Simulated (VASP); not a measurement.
# SrIn2 (P6_3/mmc) in VASP: further runs, part 2 of 2

VASP 6.6.1.

## Step 5: Single point, PBEsol

This run uses another cell than the first one, of 31.00 Å³/atom.

INCAR

```
  ALGO = Normal
  EDIFF = 1E-6
  ENCUT = 520
  GGA = PS
  ISIF = 2
  ISMEAR = -1
  LASPH = True
  LCHARG = True
  LELF = True
  LREAL = False
  LVHAR = True
  LWAVE = False
  NBANDS = 45
  NELM = 100
  PREC = Accurate
  SIGMA = 0.15
```

KPOINTS

```
k-points
0
Gamma
  5 5 3
```

POSCAR

```
SrIn2
1.0
    5.1108318432      0.0000000000      0.0000000000
   -2.5554159165      4.4261102077      0.0000000000
    0.0000000000      0.0000000000      8.2221031784
Sr In
2 4
Direct
    0.0000000000      0.0000000000      0.7500000000
    0.0000000000      0.0000000000      0.2500000000
    0.3333333333      0.6666666667      0.9534883800
    0.6666666667      0.3333333333      0.4534883800
    0.3333333333      0.6666666667      0.5465116200
    0.6666666667      0.3333333333      0.0465116200
```

Potentials or basis: VASP PAW PBE potentials, release 64 (Sr_sv, In_d).

Launch:

```bash
> cat potpaw_PBE.64/Sr_sv/POTCAR potpaw_PBE.64/In_d/POTCAR > POTCAR
> mpirun -np 1 vasp_std > vasp.out
```

OUTCAR:

```text
EDIFF = 1E-6
   ENCUT = 520
   GGA = PS
   ISIF = 2
   ISMEAR = -1
   LASPH = True
   LREAL = False
   NELM = 100
   PREC = Accurate

 ion  position               nearest neighbor table
   1  0.000  0.000  0.750-   3 3.39   5 3.39   3 3.39   5 3.39   3 3.39   5 3.39   4 3.83   6 3.83
                             4 3.83   6 3.83   4 3.83   6 3.83   2 4.11   2 4.11
   2  0.000  0.000  0.250-   4 3.39   6 3.39   4 3.39   6 3.39   4 3.39   6 3.39   5 3.83   3 3.83
                             3 3.83   5 3.83   3 3.83   5 3.83   1 4.11   1 4.11
   3  0.333  0.667  0.953-   6 3.05   6 3.05   6 3.05   5 3.35   1 3.39   1 3.39   1 3.39   2 3.83
                             2 3.83   2 3.83
[... 679 lines left out ...]
  Total       -2.8704668     -2.8704668     -2.8160792     -0.0000000      0.0000000      0.0000000
  in kB      -24.7267124    -24.7267124    -24.2582074     -0.0000000      0.0000000      0.0000000
  external PRESSURE =     -24.5705441 kB  Pullay stress =       0.0000000 kB

 VOLUME and BASIS-vectors are now :
 -----------------------------------------------------------------------------
  energy-cutoff  :      520.00
  volume of cell :      185.99
      direct lattice vectors                 reciprocal lattice vectors
     5.110831843  0.000000000  0.000000000     0.195662865  0.112966008  0.000000000
    -2.555415916  4.426110208  0.000000000     0.000000000  0.225932015  0.000000000
     0.000000000  0.000000000  8.222103178     0.000000000  0.000000000  0.121623383

 POSITION                                       TOTAL-FORCE (eV/Angst)
 -----------------------------------------------------------------------------------
      0.00000      0.00000      6.16658         0.000000      0.000000      0.000000
      0.00000      0.00000      2.05553         0.000000      0.000000      0.000000
      0.00000      2.95074      7.83968         0.000000     -0.000000      0.037152
      2.55542      1.47537      3.72863        -0.000000      0.000000      0.037152
      0.00000      2.95074      4.49347         0.000000     -0.000000     -0.037152
      2.55542      1.47537      0.38242        -0.000000     -0.000000     -0.037152
 -----------------------------------------------------------------------------------
    total drift:                                0.000000     -0.000000      0.000000

  FREE ENERGIE OF THE ION-ELECTRON SYSTEM (eV)
  ---------------------------------------------------
  free  energy   TOTEN  =       -18.5792541063 eV

  energy  without entropy=      -18.4486585013  energy(sigma->0) =      -18.51395630
```

OSZICAR:

```text
N       E                     dE             d eps       ncg     rms          rms(c)
DAV:   1     0.805739643116E+03    0.80574E+03   -0.33333E+04   900   0.190E+03
DAV:   2     0.889117369129E+02   -0.71683E+03   -0.69870E+03   900   0.504E+02
DAV:   3    -0.106720409302E+02   -0.99584E+02   -0.98213E+02  1035   0.207E+02
DAV:   4    -0.185314875903E+02   -0.78594E+01   -0.78225E+01  1376   0.478E+01
DAV:   5    -0.188800517870E+02   -0.34856E+00   -0.34818E+00  1424   0.920E+00    0.236E+01
DAV:   6    -0.186360117220E+02    0.24404E+00   -0.65832E-01  1352   0.799E+00    0.129E+01
DAV:   7    -0.185812797200E+02    0.54732E-01   -0.26080E-01  1208   0.467E+00    0.125E+00
DAV:   8    -0.185788626751E+02    0.24170E-02   -0.49990E-02  1352   0.184E+00    0.320E-01
DAV:   9    -0.185792147455E+02   -0.35207E-03   -0.26661E-03  1584   0.259E-01    0.200E-01
DAV:  10    -0.185792447750E+02   -0.30030E-04   -0.35278E-04  1288   0.118E-01    0.721E-02
DAV:  11    -0.185792541080E+02   -0.93330E-05   -0.46483E-05  1248   0.334E-02    0.248E-02
DAV:  12    -0.185792541063E+02    0.16862E-08   -0.53685E-06  1128   0.114E-02
   1 F= -.18579254E+02 E0= -.18513956E+02  d E =-.130596E+00
```

It took 2.8 min on 1 thread of Intel Xeon 8259CL, shared host; peak memory 0.33 GiB.

Results:

| Item | Value |
| --- | --- |
| Free energy | -18.5793 eV |
| Pressure | -2.5 GPa |
| Largest force | 0.037 eV/Å |
| Band gap on the k mesh | zero (bands 36 and 37 overlap by 0.43 eV) |

Forces on the atoms (eV/Å):
```
Sr   0.000  0.000  0.000
Sr   0.000  0.000  0.000
In   0.000  0.000  0.037
In   0.000  0.000  0.037
In   0.000  0.000 -0.037
In   0.000  0.000 -0.037
```

Levels at points of the mesh, in eV from the Fermi level:
```
           k point  band 32  band 33  band 34  band 35  band 36  band 37  band 38  band 39  band 40  band 41
(0.00, 0.00, 0.00)    -0.91    -0.91    -0.27     0.12     0.49     0.86     0.86     1.06     1.06     1.69
```

Caveat: the PAW data sets were made with another functional, which shifts forces and pressure a little; spin-orbit coupling is left out, which moves the levels of the heavy elements.

## Step 6: Single point, PBEsol

This run uses another cell than the first one, of 31.89 Å³/atom.

INCAR

```
SYSTEM = SrIn2
PREC     = Accurate       ! precision mode
ENCUT    = 520            ! plane-wave cutoff, eV
EDIFF    = 1E-7           ! SCF threshold, eV
ISMEAR   = -1             ! smearing method
SIGMA    = 0.15           ! smearing width, eV
LREAL    = .FALSE.        ! projectors in reciprocal space
LASPH    = .TRUE.         ! aspherical terms in the spheres
NELM     = 100            ! most SCF steps
ALGO     = Normal         ! electronic algorithm
ISIF     = 2              ! what is computed and relaxed
LWAVE    = .FALSE.        ! write WAVECAR
LCHARG   = .FALSE.        ! write CHGCAR
GGA      = PS             ! functional
NBANDS   = 45             ! bands
```

KPOINTS

```
Automatic mesh
0
G
  5 5 3
  0 0 0
```

Changes to POSCAR since step 5:

```diff
@@ -2,5 +2,5 @@
 1.0
-    5.1108318432      0.0000000000      0.0000000000
-   -2.5554159165      4.4261102077      0.0000000000
-    0.0000000000      0.0000000000      8.2221031784
+    5.1595093618      0.0000000000      0.0000000000
+   -2.5797546758      4.4682661755      0.0000000000
+    0.0000000000      0.0000000000      8.3004136361
 Sr In
```

Potentials or basis: VASP PAW PBE potentials, release 64 (Sr_sv, In_d).

Launch:

```bash
> cat potpaw_PBE.64/Sr_sv/POTCAR potpaw_PBE.64/In_d/POTCAR > POTCAR
> mpirun -np 1 vasp_std > vasp.out
```

Run time: 2.7 min. Hardware: 1 thread of Intel Xeon 8259CL, shared host; peak memory 0.34 GiB.

It converged, with:

- Free energy: -18.4869 eV
- Pressure: -3.1 GPa
- Largest force: 0.032 eV/Å
- Band gap on the k mesh: zero (bands 36 and 37 overlap by 0.45 eV)

Forces in eV/Å, atoms in the order of the input:
```
Sr   0.000  0.000  0.000
Sr   0.000  0.000  0.000
In   0.000  0.000  0.032
In   0.000  0.000  0.032
In   0.000  0.000 -0.032
In   0.000  0.000 -0.032
```

Stress tensor (GPa, compression positive):
```
-3.23  0.00  0.00
 0.00 -3.23  0.00
 0.00  0.00 -2.95
```

Levels at points of the mesh, in eV from the Fermi level:
| k point | band 33 | band 34 | band 35 | band 36 | band 37 | band 38 | band 39 | band 40 |
| --- | --- | --- | --- | --- | --- | --- | --- | --- |
| (0.00, 0.00, 0.00) | -0.86 | -0.32 | -0.04 | 0.52 | 0.86 | 0.86 | 1.07 | 1.07 |

Caveat: the cell stands under tension; the PAW data sets were made with another functional, which shifts forces and pressure a little; spin-orbit coupling is left out, which moves the levels of the heavy elements.

## Step 7: Overview

| cell | gap on the mesh (eV) | pressure (GPa) | largest force (eV/Å) |
| --- | --- | --- | --- |
| a = 4.959, b = 4.959, c = 7.978 Å, angles 90.0, 90.0, 120.0°, 6 atoms | none | 0.7 | 0.06 |
| a = 5.011, b = 5.011, c = 8.061 Å, angles 90.0, 90.0, 120.0°, 6 atoms | none | -0.6 | 0.05 |
| a = 5.061, b = 5.061, c = 8.142 Å, angles 90.0, 90.0, 120.0°, 6 atoms | none | -1.6 | 0.04 |
| a = 5.111, b = 5.111, c = 8.222 Å, angles 90.0, 90.0, 120.0°, 6 atoms | none | -2.5 | 0.04 |
| a = 5.160, b = 5.160, c = 8.300 Å, angles 90.0, 90.0, 120.0°, 6 atoms | none | -3.1 | 0.03 |

Alike in all rows: task single point; level PBEsol; potentials or basis VASP PAW PBE potentials, release 64 (Sr_sv, In_d); no spin polarisation; k mesh 5 × 5 × 3; cutoff (eV) 520; smearing fermi-dirac 0.15 eV.

Caveats: the PAW data sets were made with another functional, which shifts forces and pressure a little; spin-orbit coupling is left out, which moves the levels of the heavy elements; the cell stands under tension (at least some runs).

Total energies depend on the potentials used, so only differences within one code and one set of settings carry meaning.
